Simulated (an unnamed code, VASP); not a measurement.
# LaF3 in two plane-wave programs

One calculation is typed for both programs; each brings its own data sets and cutoff. How far apart do they land?

Program: the unnamed code. Level of theory: plane waves, with VASP 6.6.1 beside it; single point at LDA. Results are calculated unless marked as measured.

## (1) Set-up

The structure is tetragonal, space group I4/mmm (No. 139). Conventional cell: a = 3.769 Å, b = 3.769 Å, c = 6.576 Å, α = 90.00°, β = 90.00°, γ = 90.00°. Nearest to La lie 12 F at 2.50 to 2.67 Å. Nearest to F lie 8 F at 2.50 Å and 4 La at 2.67 Å. F has 4 La at 2.50 Å and 4 F at 2.50 Å nearest. Farther neighbours and most contacts between anions are not listed.

Coordinates:

```xyz
4
Lattice="-1.8845 1.8845 3.2880 1.8845 -1.8845 3.2880 1.8845 1.8845 -3.2880" Properties=species:S:1:pos:R:3 pbc="T T T"
La    0.0000    0.0000    0.0000
F     0.0000    0.0000    3.2880
F     0.0000    1.8845    1.6440
F     1.8845    0.0000    1.6440
```

## (2) VASP: single point, LDA

A single point gives forces, pressure and levels at one fixed geometry, so differences don't come from the geometry; what else differs is listed under the comparison.

Lines of VASP's logs that name or quote its potential files are left out.

File INCAR:

```
SYSTEM = LaF3
PREC = Accurate
ENCUT = 520
EDIFF = 1E-07
NELM = 100
ISMEAR = 0
SIGMA = 0.01
LREAL = .FALSE.
ALGO = Normal
GGA = CA
NBANDS = 22
LASPH = .TRUE.
LORBIT = 11
LWAVE = .FALSE.
LCHARG = .FALSE.
KPAR = 2
```

File POSCAR:

```
LaF3
1.0
   -1.8845000000      1.8845000000      3.2880000000
    1.8845000000     -1.8845000000      3.2880000000
    1.8845000000      1.8845000000     -3.2880000000
La F
1 3
Direct
    0.0000000000      0.0000000000      0.0000000000
    0.5000000000      0.5000000000      0.0000000000
    0.7500000000      0.2500000000      0.5000000000
    0.2500000000      0.7500000000      0.5000000000
```

File KPOINTS:

```
Automatic mesh
0
Gamma
7 7 7
0 0 0
```

Potentials, in the order of the species: La and F (PBE family, release 64).

Started as:

```sh
$ mpirun -np 2 vasp_std
```

Numbers of over 12 decimals in the logs are rounded to 6 here.

What it wrote:

```text
[banner, memory and clock lines left out]
running    2 mpi-ranks, on    1 nodes
 distrk:  each k-point on    1 cores,    2 groups
 distr:  one band on    1 cores,    1 groups

 POSCAR found type information on POSCAR LaF
 POSCAR found :  2 types and       4 ions
|                                                                             |
|               ----> ADVICE to this user running VASP <----                  |
|                                                                             |
|     You enforced a specific xc type in the INCAR file but a different       |
|     [... a line on the potential file left out ...]
|     I HOPE YOU KNOW WHAT YOU ARE DOING!                                     |
|                                                                             |

 LDA part: xc-table for (Slater(with rela. corr.)+CA(PZ))
 , standard interpolation
 POSCAR, INCAR and KPOINTS ok, starting setup
 FFT: planning ... GRIDC
 FFT: planning ... GRID_SOFT
 FFT: planning ... GRID
 WAVECAR not read
 entering main loop
       N       E                     dE             d eps       ncg     rms          rms(c)
DAV:   1     0.311626963715E+03    0.31163E+03   -0.14846E+04  2064   0.240E+03
DAV:   2     0.371713244591E+02   -0.27446E+03   -0.22762E+03  1982   0.371E+02
DAV:   3    -0.279805636950E+02   -0.65152E+02   -0.61128E+02  2570   0.174E+02
DAV:   4    -0.306222032358E+02   -0.26416E+01   -0.26381E+01  2640   0.402E+01
DAV:   5    -0.307559582872E+02   -0.13376E+00   -0.13368E+00  2730   0.733E+00    0.766E+00
DAV:   6    -0.293031848004E+02    0.14528E+01   -0.90502E+00  2828   0.204E+01    0.346E+00
DAV:   7    -0.292759938998E+02    0.27191E-01   -0.31424E-01  2546   0.459E+00    0.181E+00
DAV:   8    -0.292573312121E+02    0.18663E-01   -0.49340E-02  2750   0.190E+00    0.221E-01
DAV:   9    -0.292573935718E+02   -0.62360E-04   -0.44461E-03  2974   0.463E-01    0.607E-02
DAV:  10    -0.292574123889E+02   -0.18817E-04   -0.26578E-04  2890   0.162E-01    0.268E-02
DAV:  11    -0.292574135622E+02   -0.11732E-05   -0.58638E-05  2300   0.644E-02    0.109E-02
DAV:  12    -0.292574122580E+02    0.13041E-05   -0.28155E-05  2936   0.435E-02    0.411E-03
DAV:  13    -0.292574118418E+02    0.41626E-06   -0.53313E-06  2848   0.227E-02    0.236E-03
DAV:  14    -0.292574117476E+02    0.94141E-07   -0.80568E-07  2392   0.817E-03
   1 F= -.29257412E+02 E0= -.29257412E+02  d E =-.212742E-13
```

OUTCAR, selected parts (step 2):

```text
ion  position               nearest neighbor table
   1  0.000  0.000  0.000-   3 2.50   4 2.50   3 2.50   4 2.50   3 2.50   4 2.50   3 2.50   4 2.50
                             2 2.67   2 2.67   2 2.67   2 2.67
   2  0.500  0.500  0.000-   1 2.67   1 2.67   1 2.67   1 2.67
   3  0.750  0.250  0.500-   1 2.50   1 2.50   1 2.50   1 2.50
   4  0.250  0.750  0.500-   1 2.50   1 2.50   1 2.50   1 2.50

  LATTYP: Found a body centered tetragonal cell.
 ALAT       =     3.7690000000
 C/A-ratio  =     1.7447598833

 Subroutine GETGRP returns: Found 16 space group operations
 (whereof 16 operations were pure point group operations)

The static configuration has the point symmetry D_4h.

 Found     40 irreducible k-points:

   k-points           NKPTS =     40   k-points in BZ     NKDIM =     40   number of bands    NBANDS=     22

   dimension x,y,z NGX =    32 NGY =   32 NGZ =   32
   dimension x,y,z NGXF=    64 NGYF=   64 NGZF=   64

   ENCUT  =  520.0 eV  38.22 Ry    6.18 a.u.   7.87  7.87  7.87*2*pi/ulx,y,z

   NELECT =      32.0000    total number of electrons

 k-points in reciprocal lattice and weights: Automatic mesh
   0.00000000  0.00000000  0.00000000       0.003
   0.14285714 -0.00000000  0.00000000       0.023
   0.28571429  0.00000000  0.00000000       0.023
   0.42857143  0.00000000 -0.00000000       0.023
   0.14285714  0.14285714  0.00000000       0.023
   0.28571429  0.14285714 -0.00000000       0.047
   0.42857143  0.14285714  0.00000000       0.047
  -0.42857143  0.14285714  0.00000000       0.047
  -0.28571429  0.14285714  0.00000000       0.047
[...]
-0.42857143  0.42857143  0.42857143       0.012
  -0.42857143 -0.42857143  0.42857143       0.006

 average (electrostatic) potential at core
       1 -95.8463       2 -71.0433       3 -72.0617       4 -72.0617

 E-fermi :   4.5327

 k-point     1 :       0.0000    0.0000    0.0000
  band No.  band energies     occupation
    ...
     12       2.1886      2.00000
     13       2.1886      2.00000
     14       4.1951      2.00000
     15       4.1951      2.00000
     16       4.4875      2.00000
     17      10.3447      0.00000
     18      10.3891      0.00000
     19      10.4126      0.00000
     20      10.4126      0.00000
     21      10.4659      0.00000
    ...

 k-point     2 :       0.1429   -0.0000    0.0000
  band No.  band energies     occupation
    ...
     12       2.0836      2.00000
     13       2.3735      2.00000
     14       3.8367      2.00000
     15       4.0875      2.00000
     16       4.4205      2.00000
     17      10.2330      0.00000
     18      10.3271      0.00000
     19      10.3920      0.00000
     20      10.4098      0.00000
     21      10.4327      0.00000
    ...

 k-point     3 :       0.2857    0.0000    0.0000
  band No.  band energies     occupation
    ...
     12       2.1955      2.00000
     13       2.4891      2.00000
     14       3.5060      2.00000
     15       3.7761      2.00000
     16       4.3679      2.00000
     17      10.1042      0.00000
     18      10.2872      0.00000
     19      10.3503      0.00000
     20      10.3879      0.00000
     21      10.4008      0.00000
    ...

  Total       -0.4244951     -0.4244951     -0.5543586      0.0000000      0.0000000      0.0000000
  in kB      -14.5612691    -14.5612691    -19.0159180      0.0000000      0.0000000      0.0000000
  external PRESSURE =     -16.0461521 kB  Pullay stress =       0.0000000 kB

  energy-cutoff  :      520.00
  volume of cell :       46.71
      direct lattice vectors                 reciprocal lattice vectors
    -1.884500000  1.884500000  3.288000000     0.000000000  0.265322367  0.152068127
     1.884500000 -1.884500000  3.288000000     0.265322367  0.000000000  0.152068127
     1.884500000  1.884500000 -3.288000000     0.265322367  0.265322367  0.000000000

 POSITION                                       TOTAL-FORCE (eV/Angst)
 -----------------------------------------------------------------------------------
      0.00000      0.00000      0.00000        -0.000000      0.000000      0.000000
      0.00000      0.00000      3.28800        -0.000000      0.000000      0.000000
      0.00000      1.88450      1.64400        -0.000000      0.000000     -0.000000
      1.88450      0.00000      1.64400         0.000000     -0.000000      0.000000
 -----------------------------------------------------------------------------------
    total drift:                               -0.000000     -0.000000      0.000000

  FREE ENERGIE OF THE ION-ELECTRON SYSTEM (eV)
  ---------------------------------------------------
  free  energy   TOTEN  =       -29.2574117476 eV

  energy  without entropy=      -29.2574117476  energy(sigma->0) =      -29.25741175

 total charge
# of ion       s       p       d       f       tot
--------------------------------------------------
    1        2.027   5.699   0.457   0.193   8.376
    2        1.728   4.344   0.000   0.000   6.072
    3        1.731   4.363   0.000   0.000   6.094
    4        1.731   4.363   0.000   0.000   6.094
--------------------------------------------------
tot          7.218  18.769   0.457   0.193  26.637

[... 3 further parts left out ...]
```

The PAW data sets were made with PBE, though LDA sets exist; this is a small mismatch.

## (3) the unnamed code: single point, LDA

The unnamed code runs on its default PAW (the set named soft_2) files.

The same cell, functional (in two slightly different forms), mesh and smearing now go to the unnamed code, which takes its cutoff from its data sets.

File input.yaml:

```yaml
crystal:
  lattice:
    - [-1.8845, 1.8845, 3.288]
    - [1.8845, -1.8845, 3.288]
    - [1.8845, 1.8845, -3.288]
  atoms:
    - { symbol: La, position: [0.0, 0.0, 0.0] }
    - { symbol: F, position: [0.5, 0.5, 0.0] }
    - { symbol: F, position: [0.75, 0.25, 0.5] }
    - { symbol: F, position: [0.25, 0.75, 0.5] }
hamiltonian:
  xc: lda
  pseudopotentials: { kind: paw }
kpoints:
  mp_grid: { grid: [7, 7, 7] }
scf:
  occupations: { method: gaussian, width: 0.01 }
  n_extra_bands: 5
output:
  forces: true
  stress: true
  eigenvalues: true
  write_density: true
  write_potential: true
  elf: true
  volumetric_format: npy
```

Started as:

```sh
$ dft run input.yaml --threads 2 --pin off --max-ram 4608MiB --backend cpu --events-out ev --progress --plain --runs-dir out
```

What it wrote:

```text
scf.n_extra_bands = 5 over 16 filled bands (N_el = 32.0): the run solves 21 bands
Engine: dft, aarch64-unknown-linux-gnu
Pseudopotentials: kind: paw
Pseudopotential: La, paw, valence charge 11, recommended cutoff 420 eV (normal), La.paw
Pseudopotential: F, paw, valence charge 7, recommended cutoff 420 eV (normal), F.paw
Functional definition: SPW92
  exchange = slater_x
  correlation = pw_c
Crystal: 4 atoms, lattice volume = 46.707 Å³
Basis set: ecut = 420 eV, 903 PW (Γ)
Bands: 21, of which v1, the nominal top of the filled ones, is band 16 counted from 1 (15 counted from 0)
Symmetry: 16 space group operations
Space group: I4/mmm (ITA 139), of the structure as read, at distance tolerance 3.6e-5 Å
k-points: 40 of 343
Non-local potential: La, projectors of the file, l = 0: 3, l = 1: 2, l = 2: 2, l = 3: 3
Non-local potential: F, projectors of the file, l = 0: 2, l = 1: 2, l = 2: 1
PAW form: soft (Blöchl's): semilocal exchange-correlation on the pseudo side does not see the compensation charge
PAW frozen core: La, regenerated for the run's functional, and the local potential with it (the file was generated under x = pbe(κ = 0.804, μ = 0.219515), c = pbe(β = 0.066725))
PAW frozen core: F, regenerated for the run's functional, and the local potential with it (the file was generated under x = pbe(κ = 0.804, μ = 0.219515), c = pbe(β = 0.066725))
PAW one-centre angular grid: La, 590 points (default); XC on 64 Gauss nodes
PAW one-centre angular grid: F, 110 points (default); XC on 64 Gauss nodes
Initial density: superposition of atomic densities (neutral atoms: chi_scale 0, normalization atom), corrected by the library's trained network
Initial wavefunctions: pseudopotential atomic-orbital guess
Functional: x = slater, c = lda
SCF iter   1: F=—  HF=-8465.542396 eV  |F-HF|=—  |Δ(HF+E_count)|=         —  Δρ=2.45e-2  dr2=2.03e-1  ethr=1.77e-3  ⟨swp⟩=4.5  Hψ=3573  notcnv=0
preconditioner: auto → none  [insulator: Δε(μ)=4.917 eV  Ē_g=14.453 eV  σ=0.010 eV  W_gap=1.00  n_scr=14 (ndim 8)  ℏωp=30.7 eV  f_vac=0.000  D(μ)=0.00/eV (n_scr^D=0)  ε∞_Penn≈5.5]
SCF iter   2: F=—  HF=-8465.509861 eV  |F-HF|=—  |Δ(HF+E_count)|=   3.25e-2  Δρ=1.59e-2  dr2=7.25e-2  ethr=6.35e-4  ⟨swp⟩=2.0  Hψ=1919  notcnv=0  defer=21
SCF iter   3: F=—  HF=-8465.487877 eV  |F-HF|=—  |Δ(HF+E_count)|=   2.20e-2  Δρ=2.13e-3  dr2=9.01e-4  ethr=2.26e-4  ⟨swp⟩=2.1  Hψ=1562  notcnv=0  defer=21
SCF iter   4: F=—  HF=-8465.487525 eV  |F-HF|=—  |Δ(HF+E_count)|=   3.52e-4  Δρ=6.68e-4  dr2=1.31e-4  ethr=2.82e-6  ⟨swp⟩=2.5  Hψ=1646  notcnv=0  defer=21
SCF iter   5: F=—  HF=-8465.487496 eV  |F-HF|=—  |Δ(HF+E_count)|=   2.90e-5  Δρ=2.61e-4  dr2=1.88e-5  ethr=4.09e-7  ⟨swp⟩=2.0  Hψ=1370  notcnv=0  defer=21
SCF iter   6: F=—  HF=-8465.487491 eV  |F-HF|=—  |Δ(HF+E_count)|=   5.15e-6  Δρ=4.95e-5  dr2=2.84e-7  ethr=5.86e-8  ⟨swp⟩=2.0  Hψ=1368  notcnv=0  defer=20
SCF iter   7: F=-8465.487491 eV  HF=-8465.487491 eV  |F-HF|=1.20e-9  |Δ(HF+E_count)|=   5.26e-8  Δρ=1.97e-5  dr2=5.00e-8  ethr=3.13e-10  ⟨swp⟩=10.3  Hψ=6001  notcnv=0
SCF 1 converged in 7 iterations: F = -8465.487491 eV  dr2 = 5.00e-8
  greatest PAW one-centre occupation: 0.975 electrons in one spin orbital (limit 2), on the La atom at site 0 (counted from 0), in its partial waves of l = 0
SCF converged after 7 iterations
Free energy (F): -8465.487491 eV
Harris-Foulkes:  -8465.487491 eV  (|F-HF|=1.20e-9)
Internal energy: -8465.487491 eV  (E = F + TS)
E sigma→0 (E₀):  -8465.487491 eV
Fermi energy:    11.275782 eV
--- Per-component energies (eV) ---
  E_band       = -16.225249
  E_kinetic    = 809.702939
  E_local      = -1608.235101  (includes V_loc(G=0)·N_el)
  E_nonlocal   = 326.751957
  E_hartree    = 588.786325
  E_xc         = -374.397568
  E_vxc        = -452.983436  (∫ρ·V_xc dr)
  E_paw        = -5806.890485  (= ΣΔE_a)
  E_vpaw       = -269.042200  (= ΣTr[D̂ρ^β])
  E_aug_tail   = 0.006066  (compensation charges beyond the density's cutoff)
  E_ewald      = -2401.874096
  E_core_change = 0.662471  (= ΣΔE_core)
  E_smearing   = -0.000000  (= −TS)
  E_closure    = 0.000000  (closes the sum)
  Σ components = -8465.487491   (vs F -8465.487491, Δ=0.00e0)
--- Forces (eV/Å), atoms counted from 1 ---
  atom   1  La    -0.00000000     0.00000000     0.00000000
  atom   2  F     -0.00000000     0.00000000     0.00000000
  atom   3  F      0.00000000    -0.00000000     0.00000000
  atom   4  F      0.00000000    -0.00000000     0.00000000
  max |Σ_I F_I| component: 9.54e-18 eV/Å
--- Stress (GPa, compression-positive) ---
       -1.272798       0.000000      -0.000000
        0.000000      -1.272798      -0.000000
        0.000000       0.000000      -1.726148
  P = ⅓ Tr σ = -1.4239 GPa (-14.239 kbar)
--- Band table (eV; the first three rows and the last of 40) ---
  k-point 0: bands = [... 12 lower, 6.2972, 8.2982, 8.2982, 8.5907, 14.3083, 14.3530, 14.3750, 14.3750, ... 1 higher]
  k-point 1: bands = [... 12 lower, 6.6070, 7.6987, 8.2441, 8.4701, 14.1854, 14.2944, 14.3018, 14.3639, ... 1 higher]
  k-point 2: bands = [... 12 lower, 6.9782, 7.1726, 8.1006, 8.3753, 14.0363, 14.1852, 14.2958, 14.3354, ... 1 higher]
  k-point 39: bands = [... 12 lower, 6.8725, 7.6083, 7.7045, 7.8682, 14.1063, 14.1422, 14.2258, 14.3913, ... 1 higher]
```

Run time: 3.2 s. Hardware: 2 threads of Arm Neoverse N1, shared host; peak memory 0.32 GiB; 5.7 s of CPU time.

The run ends at a pressure of -1.42 GPa.

## (4) Comparison

Known differences besides the potentials themselves: the two LDA forms differ slightly; the cutoff is 420 eV in the unnamed code and 520 eV in VASP; the unnamed code makes its cores anew for this functional, VASP keeps those of its PBE data sets; VASP's log shows a relativistic correction to its local exchange, the unnamed code's none. Total energies have different zeros and are not compared.

Compared:

```
                                        quantity  unnamed  VASP  difference
                                  pressure (GPa)   -1.42  -1.60       +0.18
pressure without the unnamed code's Pulay correction (GPa)   -2.51  -1.60       -0.90
                          gap on the k mesh (eV)   5.370  5.495      -0.125
```

A gap on the mesh is an upper bound, since the band edges may lie between its points. The unnamed code's pressure holds a Pulay correction of 1.08 GPa; VASP's holds none.

## (5) What the set-up changes

Further runs change the set-up of one program: the unnamed code's method, potentials or start, or VASP's data sets, cutoff or form of LDA. The table gives the unnamed code less VASP for each quantity, since a change that brings one quantity closer may part another.

```
                                     run  pressure (GPa)  gap on the k mesh (eV)  pressure without the unnamed code's Pulay correction (GPa)
                                as above            0.18                   -0.12                                             -0.90
                    cores kept as stored            0.25                  -0.034                                             -0.68
      unnamed's all-electron LAPW method            0.24                  -0.083
The unnamed code's larger PAW set (cutoff 1300 eV)            0.24                  -0.092
```

Wall times of the further runs, in the table's order: the unnamed code 2.4 s, the unnamed code 22 s and the unnamed code 15 s, on 2 threads of Arm Neoverse N1, shared host.

## (6) Outcome

| Item | Value |
| --- | --- |
| difference in gap on the k mesh (single point, LDA) | -0.12 eV |

In words: The difference in gap on the k mesh is -0.12 eV (single point, LDA), beyond the 0.08 eV picked in this series as the mark of a large difference. Single point, LDA, cores kept as stored: the difference in pressure goes from 0.18 to 0.25 GPa; the difference in gap on the k mesh goes from -0.12 to -0.034 eV. Single point, LDA, the unnamed code's all-electron LAPW method: the difference in pressure goes from 0.18 to 0.24 GPa; the difference in gap on the k mesh goes from -0.12 to -0.083 eV. Single point, LDA, the unnamed code's larger PAW set (cutoff 1300 eV): the difference in pressure goes from 0.18 to 0.24 GPa. 1 further run of this series is not shown here. How closely two codes agree says nothing of how well the functional describes the real material.

[Lines on the potential files, build, host, timing and source positions are cut from VASP's logs without a mark.]

[Logs are printed without paths, hosts, clocks, repeated set-up lines and the standing remarks that a program may print on its own settings, such as how far it seeks lower states.]

[Hosts, paths, dates, database ids (printed as entryN), source tags and the programs' standing remarks are cut or masked in the printed files.]

[VASP's PBE data sets in a run with another functional are called a small mismatch above; for pressures it isn't always small: they can move by 1 GPa and more.]
